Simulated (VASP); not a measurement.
# Core-hole spectrum of BaTiO3, part 2 of 2

Aim: an X-ray absorption edge of BaTiO3 by the supercell core-hole method. The cell has space group P4mm. The start is a cell from a database of measured crystal structures.

VASP 6.6.1, plane waves and PAW; the level of theory is named at each step.

Still holding for the runs below: This run has no spin polarisation, although Ti can carry a moment.

So far: The starting structure; Supercell without a hole.

The database entry behind the starting cell differs from later determinations by our own check (c/a about 0.6 % short), so it need not match the best structure at ambient conditions.

### 3. K edge, Wyckoff site Ti b, full hole

This step: supercell core-hole method, PBE, full hole, no spin polarisation; plane waves and PAW (Ti_sv, Ba_sv_GW, Ti_sv, O) (VASP 6.6.1).

One core electron is taken from the first atom, which POSCAR lists as a species of its own, and NELECT stays that of the neutral valence shell, so the cell is charged against a background. NBANDS covers the range above the edge. The first density still holds the charge taken from the core, which is what the BRMIX lines of the log report.

The input, INCAR:

```
SYSTEM = BaTiO3
PREC = Accurate
ENCUT = 400
EDIFF = 1E-06
NELM = 100
ISMEAR = 0
SIGMA = 0.05
LREAL = .FALSE.
ALGO = Normal
GGA = PE
NBANDS = 120
LASPH = .TRUE.
LWAVE = .FALSE.
LCHARG = .FALSE.
KPAR = 2
ICORELEVEL = 2
CLNT = 1
CLN = 1
CLL = 0
CLZ = 1
CH_LSPEC = .TRUE.
CH_NEDOS = 1500
CH_SIGMA = 1
NELECT = 80
```

The input, POSCAR:

```
BaTiO3
1.0
   -3.9998000000      3.9998000000      0.0000000000
   -3.9998000000     -3.9998000000      0.0000000000
    3.9998000000      0.0000000000      4.0180000000
Ti Ba Ti O
1 2 1 6
Direct
    0.7450000000      0.2450000000      0.4900000000
    0.5000000000      0.5000000000      0.0000000000
    0.0000000000      0.0000000000      0.0000000000
    0.2450000000      0.7450000000      0.4900000000
    0.0085000000      0.5085000000      0.5170000000
    0.5085000000      0.0085000000      0.5170000000
    0.5085000000      0.5085000000      0.5170000000
    0.0085000000      0.0085000000      0.5170000000
    0.5095000000      0.0095000000      0.0190000000
    0.0095000000      0.5095000000      0.0190000000
```

The input, KPOINTS:

```
Automatic mesh
0
Gamma
3 3 3
0 0 0
```

The projector-augmented-wave data sets are Ti_sv, Ba_sv_GW, Ti_sv and O (PBE family, release 64).

Started as:

```
$ mpirun -np 8 vasp_std
```

Log:

```text
[banner, memory and clock lines left out]
running    8 mpi-ranks, on    1 nodes
 distrk:  each k-point on    4 cores,    2 groups
 distr:  one band on    1 cores,    4 groups

 POSCAR found type information on POSCAR TiBaTiO
 POSCAR found :  4 types and      10 ions
|                                                                             |
|           W    W    AA    RRRRR   N    N  II  N    N   GGGG   !!!           |
|           W    W   A  A   R    R  NN   N  II  NN   N  G    G  !!!           |
|           W    W  A    A  R    R  N N  N  II  N N  N  G       !!!           |
|           W WW W  AAAAAA  RRRRR   N  N N  II  N  N N  G  GGG   !            |
|           WW  WW  A    A  R   R   N   NN  II  N   NN  G    G                |
|           W    W  A    A  R    R  N    N  II  N    N   GGGG   !!!           |
|                                                                             |
|     For optimal performance we recommend to set                             |
|       NCORE = 2 up to number-of-cores-per-socket                            |
|     NCORE specifies how many cores store one orbital (NPAR=cpu/NCORE).      |
|     This setting can greatly improve the performance of VASP for DFT.       |
|     The default, NCORE=1 might be grossly inefficient on modern             |
|     multi-core architectures or massively parallel machines. Do your        |
|     Unfortunately you need to use the default for GW and RPA                |
|     calculations (for HF NCORE is supported but not extensively tested      |
|     yet).                                                                   |
|                                                                             |

 LDA part: xc-table for (Slater+PW92), standard interpolation
 POSCAR, INCAR and KPOINTS ok, starting setup
 FFT: planning ... GRIDC
 FFT: planning ... GRID_SOFT
 FFT: planning ... GRID
 WAVECAR not read
 entering main loop
       N       E                     dE             d eps       ncg     rms          rms(c)
DAV:   1     0.712788918791E+03    0.71279E+03   -0.23786E+04  1440   0.636E+02
DAV:   2    -0.113561625941E+03   -0.82635E+03   -0.73258E+03  1456   0.237E+02
DAV:   3    -0.230638886340E+03   -0.11708E+03   -0.10844E+03  1688   0.903E+01
DAV:   4    -0.240789868909E+03   -0.10151E+02   -0.98380E+01  2496   0.241E+01
DAV:   5    -0.241197224792E+03   -0.40736E+00   -0.40684E+00  2040   0.433E+00BRMIX: very serious problems
 the old and the new charge density differ
 old charge density:    81.00000 new   80.00000
BRMIX: very serious problems
 the old and the new charge density differ
 old charge density:    81.00000 new   80.00000
    0.254E+01
DAV:   6    -0.231425693133E+03    0.97715E+01   -0.10224E+01  2088   0.217E+01    0.329E+01
DAV:   7    -0.231306518127E+03    0.11918E+00   -0.13500E+01  1848   0.204E+01    0.133E+01
DAV:   8    -0.228207087533E+03    0.30994E+01   -0.11053E+00  1688   0.554E+00    0.769E+00
DAV:   9    -0.227564399779E+03    0.64269E+00   -0.18923E-01  1960   0.287E+00    0.421E+00
DAV:  10    -0.227469918036E+03    0.94482E-01   -0.11829E-01  1856   0.203E+00    0.280E+00
DAV:  11    -0.227460655858E+03    0.92622E-02   -0.79409E-02  1584   0.160E+00    0.117E+00
DAV:  12    -0.227445480274E+03    0.15176E-01   -0.10508E-02  1792   0.673E-01    0.302E-01
DAV:  13    -0.227444945928E+03    0.53435E-03   -0.40643E-03  1888   0.224E-01    0.217E-01
DAV:  14    -0.227444734062E+03    0.21187E-03   -0.42695E-04  2008   0.110E-01    0.109E-01
DAV:  15    -0.227444611356E+03    0.12271E-03   -0.10797E-04  1912   0.590E-02    0.482E-02
DAV:  16    -0.227444598162E+03    0.13194E-04   -0.26434E-05  1768   0.304E-02    0.265E-02
DAV:  17    -0.227444610146E+03   -0.11984E-04   -0.10560E-05  1656   0.168E-02    0.291E-02
DAV:  18    -0.227444600684E+03    0.94622E-05   -0.28628E-06  1584   0.143E-02    0.699E-03
DAV:  19    -0.227444599898E+03    0.78539E-06   -0.47672E-07  1320   0.374E-03
   1 F= -.22744460E+03 E0= -.22744460E+03  d E =-.426696E-13
 Starting Core_Hole_Spec
 Ending Core_Hole_Spec
```

The job ended after 16 s (8 MPI ranks of Intel Xeon 6975P-C (Granite Rapids), shared host; peak memory 1.4 GiB; 97 s of CPU time).

Parts of OUTCAR (step 3):

```text
NELECT = 80

 ion  position               nearest neighbor table
   1  0.745  0.245  0.490-   9 1.89   6 2.00   7 2.00   8 2.00   5 2.00  10 2.13
   2  0.500  0.500  0.000-
   3  0.000  0.000  0.000-
   4  0.245  0.745  0.490-  10 1.89   6 2.00   7 2.00   8 2.00   5 2.00   9 2.13
   5  0.008  0.508  0.517-   1 2.00   4 2.00
   6  0.508  0.008  0.517-   1 2.00   4 2.00
   7  0.508  0.508  0.517-   1 2.00   4 2.00
   8  0.008  0.008  0.517-   1 2.00   4 2.00
   9  0.510  0.010  0.019-   1 1.89   4 2.13
  10  0.010  0.510  0.019-   4 1.89   1 2.13

 Found      6 irreducible k-points:

   k-points           NKPTS =      6   k-points in BZ     NKDIM =      6   number of bands    NBANDS=    120

 the core state eigenenergies are
   1-  1s  -5145.3882  2s   -591.0233  2p   -509.6911
   2-  1s -37234.6850  2s  -5872.1555  2p  -5263.3661  3s  -1227.6437  3p  -1032.5779
       3d   -749.5364  4s   -228.7318  4p   -165.8347  4d    -74.5666
   3-  1s -37234.6850  2s  -5872.1555  2p  -5263.3661  3s  -1227.6437  3p  -1032.5779
       3d   -749.5364  4s   -228.7318  4p   -165.8347  4d    -74.5666
   4-  1s  -4857.8389  2s   -526.8388  2p   -434.0981
   5-  1s   -499.5239
   6-  1s   -499.5239
   7-  1s   -499.5239
   8-  1s   -499.5239
   9-  1s   -499.8994
  10-  1s   -499.3446

 E-fermi :   5.3430

 k-point     1 :       0.0000    0.0000    0.0000
  band No.  band energies     occupation
    ...
     36       4.6815      2.00000
     37       4.7009      2.00000
     38       4.9484      2.00000
     39       4.9484      2.00000
     40       5.0150      2.00000
     41       5.6154      0.00000
     42       5.8652      0.00000
     43       5.8652      0.00000
     44       7.4218      0.00000
     45       7.5422      0.00000
    ...

 k-point     2 :       0.3333    0.0000    0.0000
  band No.  band energies     occupation
    ...
     36       4.3095      2.00000
     37       4.3706      2.00000
     38       4.4918      2.00000
     39       4.5225      2.00000
     40       4.6856      2.00000
     41       6.1323      0.00000
     42       6.2294      0.00000
     43       6.2442      0.00000
     44       8.1150      0.00000
     45       8.1641      0.00000
    ...

  Total      -17.0965504    -17.0965504    -16.4569592     -0.0000000      0.0000000      0.0000000
  in kB     -213.0603292   -213.0603292   -205.0896263     -0.0000000      0.0000000      0.0000000
  external PRESSURE =    -210.4034282 kB  Pullay stress =       0.0000000 kB

 POSITION                                       TOTAL-FORCE (eV/Angst)
 -----------------------------------------------------------------------------------
     -1.99990      1.99990      1.96882        -0.000000      0.000000     -0.986899
     -3.99980      0.00000      0.00000        -0.000000      0.000000      0.072538
      0.00000      0.00000      0.00000         0.000000     -0.000000      0.072538
     -1.99990     -1.99990      1.96882        -0.000000      0.000000     -0.785956
      0.00000     -1.99990      2.07731         1.292595      0.000000     -0.111317
      0.00000      1.99990      2.07731        -1.292595      0.000000     -0.111317
     -1.99990      0.00000      2.07731         0.000000      1.292595     -0.111317
      1.99990      0.00000      2.07731         0.000000     -1.292595     -0.111317
     -1.99990      1.99990      0.07634        -0.000000      0.000000      2.178547
     -1.99990     -1.99990      0.07634         0.000000      0.000000     -0.105498
 -----------------------------------------------------------------------------------
    total drift:                               -0.000009      0.000000      0.000835

  FREE ENERGIE OF THE ION-ELECTRON SYSTEM (eV)
  ---------------------------------------------------
  free  energy   TOTEN  =      -227.4445998984 eV

  energy  without entropy=     -227.4445998984  energy(sigma->0) =     -227.44459990

[... 7 parts as in an earlier step ...]

[... 4 further parts left out ...]
```

This step gave:

```yaml
free_energy_toten: -227.4446 eV
fermi_energy: 5.343 eV
```

Smoothed further by a Gaussian, to a width of roughly 2 to 2.4 eV in all; heights scale with one over the cell volume; the energy axis is the program's own, and the fall at its high end is where NBANDS ends. Table of imaginary dielectric function times 10^5 by photon energy; read off at these points:

| photon energy (eV) | xx | zz |
| --- | --- | --- |
| 4867.1 | 3.0e-6 | 2.0e-6 |
| 4868.3 | 4.4e-5 | 2.8e-5 |
| 4869.5 | 3.2e-4 | 1.5e-4 |
| 4870.7 | 9.4e-4 | 5.8e-4 |
| 4871.9 | 0.00161 | 0.00419 |
| 4873.1 | 0.00388 | 0.0137 |
| 4874.3 | 0.00680 | 0.0152 |
| 4875.5 | 0.0144 | 0.0184 |
| 4876.7 | 0.0224 | 0.0260 |
| 4877.9 | 0.0156 | 0.0161 |
| 4879.1 | 0.0143 | 0.0129 |
| 4880.3 | 0.0168 | 0.0155 |
| 4881.6 | 0.0228 | 0.0220 |
| 4882.8 | 0.0280 | 0.0291 |
| 4884.0 | 0.0393 | 0.0465 |
| 4885.2 | 0.0744 | 0.0923 |
| 4886.4 | 0.155 | 0.166 |
| 4887.6 | 0.277 | 0.264 |
| 4888.4 | 0.298 | 0.276 |
| 4888.8 | 0.279 | 0.257 |
| 4890.0 | 0.167 | 0.155 |
| 4891.2 | 0.119 | 0.110 |
| 4892.4 | 0.117 | 0.110 |
| 4893.6 | 0.101 | 0.0934 |
| 4894.8 | 0.147 | 0.138 |
| 4895.2 | 0.158 | 0.150 |
| 4896.0 | 0.145 | 0.138 |
| 4897.2 | 0.106 | 0.0999 |
| 4898.4 | 0.130 | 0.123 |
| 4898.9 | 0.134 | 0.126 |
| 4899.6 | 0.124 | 0.118 |
| 4900.9 | 0.121 | 0.117 |
| 4902.1 | 0.0968 | 0.0962 |
| 4903.3 | 0.0478 | 0.0511 |
| 4904.5 | 0.0132 | 0.0154 |
| 4905.7 | 0.00136 | 0.00168 |
| 4906.9 | 4.2e-5 | 5.3e-5 |
| 4908.1 | 0 | 0 |
| 4909.3 | 0 | 0 |
| 4910.5 | 0 | 0 |
| 4911.7 | 0 | 0 |

The smoothed xx curve reaches a tenth of its top at about 4883 eV.

### 4. K edge, Wyckoff site Ti b, no hole

This step: supercell core-hole method, PBE, no hole, no spin polarisation; plane waves and PAW (Ti_sv, Ba_sv_GW, Ti_sv, O) (VASP 6.6.1).

With CLZ = 0 the final states feel no hole, which shows what the hole does. NBANDS covers the range above the edge.

Edit INCAR of step 3 so:

```diff
@@ -19,3 +19,3 @@
 CLL = 0
-CLZ = 1
+CLZ = 0
 CH_LSPEC = .TRUE.
@@ -23,2 +23 @@
 CH_SIGMA = 1
-NELECT = 80
```

POSCAR is that of step 3.

KPOINTS is that of step 3.

Started as:

```
$ mpirun -np 8 vasp_std
```

Log:

```text
[banner, memory and clock lines left out]
running    8 mpi-ranks, on    1 nodes
 distrk:  each k-point on    4 cores,    2 groups
 distr:  one band on    1 cores,    4 groups

 POSCAR found type information on POSCAR TiBaTiO
 POSCAR found :  4 types and      10 ions
 [... a notice as in an earlier step ...]

 LDA part: xc-table for (Slater+PW92), standard interpolation
 POSCAR, INCAR and KPOINTS ok, starting setup
 FFT: planning ... GRIDC
 FFT: planning ... GRID_SOFT
 FFT: planning ... GRID
 WAVECAR not read
 entering main loop
       N       E                     dE             d eps       ncg     rms          rms(c)
DAV:   1     0.894784070622E+03    0.89478E+03   -0.23328E+04  1440   0.620E+02
DAV:   2     0.223506042628E+02   -0.87243E+03   -0.75932E+03  1472   0.237E+02
DAV:   3    -0.957410388774E+02   -0.11809E+03   -0.11250E+03  1592   0.921E+01
DAV:   4    -0.105172347562E+03   -0.94313E+01   -0.91840E+01  2504   0.235E+01
DAV:   5    -0.105444025792E+03   -0.27168E+00   -0.27133E+00  2040   0.374E+00    0.323E+01
DAV:   6    -0.842244821405E+02    0.21220E+02   -0.18328E+01  2072   0.309E+01    0.129E+01
DAV:   7    -0.835293072265E+02    0.69517E+00   -0.69137E+00  1792   0.125E+01    0.967E+00
DAV:   8    -0.833175616435E+02    0.21175E+00   -0.63304E-01  1992   0.302E+00    0.743E+00
DAV:   9    -0.832073329225E+02    0.11023E+00   -0.19223E-01  1920   0.378E+00    0.286E+00
DAV:  10    -0.831401958369E+02    0.67137E-01   -0.18872E-01  1776   0.167E+00    0.168E+00
DAV:  11    -0.831025086543E+02    0.37687E-01   -0.86163E-03  1768   0.885E-01    0.376E-01
DAV:  12    -0.831040169923E+02   -0.15083E-02   -0.70431E-03  1960   0.276E-01    0.334E-01
DAV:  13    -0.831033479003E+02    0.66909E-03   -0.13172E-03  1808   0.179E-01    0.210E-01
DAV:  14    -0.831032269889E+02    0.12091E-03   -0.10745E-04  2136   0.741E-02    0.104E-01
DAV:  15    -0.831032216213E+02    0.53676E-05   -0.14854E-04  1936   0.388E-02    0.238E-02
DAV:  16    -0.831032208960E+02    0.72529E-06   -0.74499E-06  1992   0.115E-02
   1 F= -.83103221E+02 E0= -.83103221E+02  d E =-.643196E-43
 Starting Core_Hole_Spec
 Ending Core_Hole_Spec
```

Run time: 12 s. Hardware: 8 MPI ranks; peak memory 1.4 GiB.

Parts of OUTCAR (step 4):

```text
 Found      6 irreducible k-points:

   NELECT =      80.0000    total number of electrons

 the core state eigenenergies are
   1-  1s  -4857.2174  2s   -526.2620  2p   -433.5151
   2-  1s -37234.6881  2s  -5872.1814  2p  -5263.3887  3s  -1227.7095  3p  -1032.6433
       3d   -749.5973  4s   -228.8663  4p   -165.9764  4d    -74.7233
   3-  1s -37234.6881  2s  -5872.1814  2p  -5263.3887  3s  -1227.7095  3p  -1032.6433
       3d   -749.5973  4s   -228.8663  4p   -165.9764  4d    -74.7233
   4-  1s  -4857.2182  2s   -526.2627  2p   -433.5159
   5-  1s   -498.6750
   6-  1s   -498.6750
   7-  1s   -498.6750
   8-  1s   -498.6750
   9-  1s   -498.7669
  10-  1s   -498.7669

 E-fermi :   5.9121

 k-point     1 :       0.0000    0.0000    0.0000
  band No.  band energies     occupation
    ...
     36       5.1689      2.00000
     37       5.1689      2.00000
     38       5.3425      2.00000
     39       5.3425      2.00000
     40       5.4309      2.00000
     41       7.2346      0.00000
     42       7.4482      0.00000
     43       7.4482      0.00000
     44       9.4123      0.00000
     45       9.5111      0.00000
    ...

 k-point     2 :       0.3333    0.0000    0.0000
  band No.  band energies     occupation
    ...
     36       4.7798      2.00000
     37       4.8221      2.00000
     38       4.8425      2.00000
     39       4.8735      2.00000
     40       5.0714      2.00000
     41       8.0081      0.00000
     42       8.1188      0.00000
     43       8.1201      0.00000
     44       9.1111      0.00000
     45       9.1376      0.00000
    ...

  Total       -1.9934521     -1.9934521     -1.1985882      0.0000000      0.0000000      0.0000000
  in kB      -24.8427630    -24.8427630    -14.9370249      0.0000000      0.0000000      0.0000000
  external PRESSURE =     -21.5408503 kB  Pullay stress =       0.0000000 kB

 POSITION                                       TOTAL-FORCE (eV/Angst)
 -----------------------------------------------------------------------------------
     -1.99990      1.99990      1.96882        -0.000000      0.000000     -0.159686
     -3.99980      0.00000      0.00000        -0.000000     -0.000000      0.033456
      0.00000      0.00000      0.00000        -0.000000      0.000000      0.033456
     -1.99990     -1.99990      1.96882        -0.000000      0.000000     -0.160009
      0.00000     -1.99990      2.07731        -0.000162      0.000000     -0.087154
      0.00000      1.99990      2.07731         0.000162      0.000000     -0.087154
     -1.99990      0.00000      2.07731        -0.000000     -0.000162     -0.087154
      1.99990      0.00000      2.07731        -0.000000      0.000162     -0.087154
     -1.99990      1.99990      0.07634        -0.000000      0.000000      0.300503
     -1.99990     -1.99990      0.07634         0.000000      0.000000      0.300898
 -----------------------------------------------------------------------------------
    total drift:                               -0.000008     -0.000000      0.000968

  FREE ENERGIE OF THE ION-ELECTRON SYSTEM (eV)
  ---------------------------------------------------
  free  energy   TOTEN  =       -83.1032208960 eV

  energy  without entropy=      -83.1032208960  energy(sigma->0) =      -83.10322090

[... 9 parts as in an earlier step ...]

[... 4 further parts left out ...]
```

Numbers from this step:

```yaml
free_energy_toten: -83.1032 eV
fermi_energy: 5.912 eV
pressure: -2.154 GPa
```

Smoothed further by a Gaussian, to a width of roughly 2 to 2.4 eV in all; heights scale with one over the cell volume; the energy axis is the program's own, and the fall at its high end is where NBANDS ends. Imaginary dielectric function times 10^5 against photon energy; read off at these points:

| photon energy (eV) | xx | zz |
| --- | --- | --- |
| 4869.6 | 5.0e-6 | 1.0e-6 |
| 4870.8 | 8.7e-5 | 2.4e-5 |
| 4872.0 | 7.3e-4 | 4.0e-4 |
| 4873.2 | 0.00259 | 0.00255 |
| 4874.4 | 0.00714 | 0.0106 |
| 4875.5 | 0.0177 | 0.0288 |
| 4876.7 | 0.0261 | 0.0423 |
| 4877.9 | 0.0251 | 0.0383 |
| 4879.1 | 0.0186 | 0.0217 |
| 4880.3 | 0.0170 | 0.0150 |
| 4881.9 | 0.0226 | 0.0210 |
| 4883.1 | 0.0257 | 0.0262 |
| 4884.2 | 0.0387 | 0.0442 |
| 4885.4 | 0.0728 | 0.0881 |
| 4886.6 | 0.147 | 0.163 |
| 4887.8 | 0.274 | 0.272 |
| 4888.6 | 0.319 | 0.304 |
| 4889.0 | 0.313 | 0.295 |
| 4890.2 | 0.218 | 0.202 |
| 4891.4 | 0.153 | 0.141 |
| 4892.6 | 0.139 | 0.130 |
| 4893.8 | 0.122 | 0.113 |
| 4894.9 | 0.177 | 0.164 |
| 4895.7 | 0.202 | 0.190 |
| 4896.1 | 0.193 | 0.182 |
| 4897.3 | 0.137 | 0.129 |
| 4898.5 | 0.152 | 0.144 |
| 4899.3 | 0.164 | 0.154 |
| 4899.7 | 0.162 | 0.152 |
| 4900.9 | 0.161 | 0.155 |
| 4902.1 | 0.128 | 0.131 |
| 4903.6 | 0.0370 | 0.0507 |
| 4904.8 | 0.00658 | 0.0120 |
| 4906.0 | 4.8e-4 | 0.00102 |
| 4907.2 | 1.1e-5 | 2.5e-5 |
| 4908.4 | 0 | 0 |
| 4909.6 | 0 | 0 |
| 4910.8 | 0 | 0 |
| 4912.0 | 0 | 0 |
| 4913.2 | 0 | 0 |
| 4914.4 | 0 | 0 |

The smoothed xx curve reaches a tenth of its top at about 4884 eV.

### 5. Summary

This step: supercell core-hole method, PBE; plane waves and PAW (VASP 6.6.1).

No new run; the numbers come from the runs before.

Core-hole runs:

| site | hole | cost (core minutes) |
| --- | --- | --- |
| Ti b | full hole | 2.11 |
| Ti b | no hole | 1.57 |

### 6. Summary of results

```json
{"K edge of Ti b, full hole": "xx reaches a tenth of its top at 4883.1 eV on the program's axis; share within the next 5 eV of the next 20 eV: 24 %", "K edge of Ti b, no hole": "xx reaches a tenth of its top at 4883.8 eV on the program's axis; share within the next 5 eV of the next 20 eV: 24 %"}
```

The Ti K edge, for light polarised along x, reaches a tenth of its top at 4883.1 eV on the program's axis. That mark passes over any weaker pre-edge, and only dipole transitions enter. In the charged run (full hole) weight just under or at the onset may be a state bound to the hole or the highest filled band counted as a final state; this wasn't checked, so onset and share of that run are in doubt. Share of the first 20 eV of absorption that lies within 5 eV of the onset: 24 % with no hole and 24 % with full hole. Measured from each run's own onset, the share hardly changes. One site of the element was run (Wyckoff letter b). With 10 atoms and a 3×3×3 mesh the peak shapes still carry the imprint of the mesh, and the holes are close enough to feel one another. The fall at the high end is where NBANDS ends. The other core electrons stay frozen, so neither the program's energy axis nor the change of TOTEN is an excitation energy; spectra are aligned at the onset when set beside measurement. The atoms weren't relaxed and carry forces of up to 0.30 eV/Å at PBE in the cell without a hole, so the numbers belong to the given coordinates, and a relaxation would change them. Not tabulated here, as repeats of values shown or as unfit to read for their mesh, reference level or band range: gaps (K edge, supercell without a hole); pressures of a box with vacuum or a charge (K edge); core levels (K edge).

[Lines on the potential files, build, host, timing and source positions are cut from VASP's logs without a mark.]

[Logs are printed without paths, hosts, clocks, repeated set-up lines and the standing remarks that a program may print on its own settings, such as how far it seeks lower states.]

[Hosts, paths, dates, database ids (printed as entryN), source tags and the programs' standing remarks are cut or masked in the printed files.]
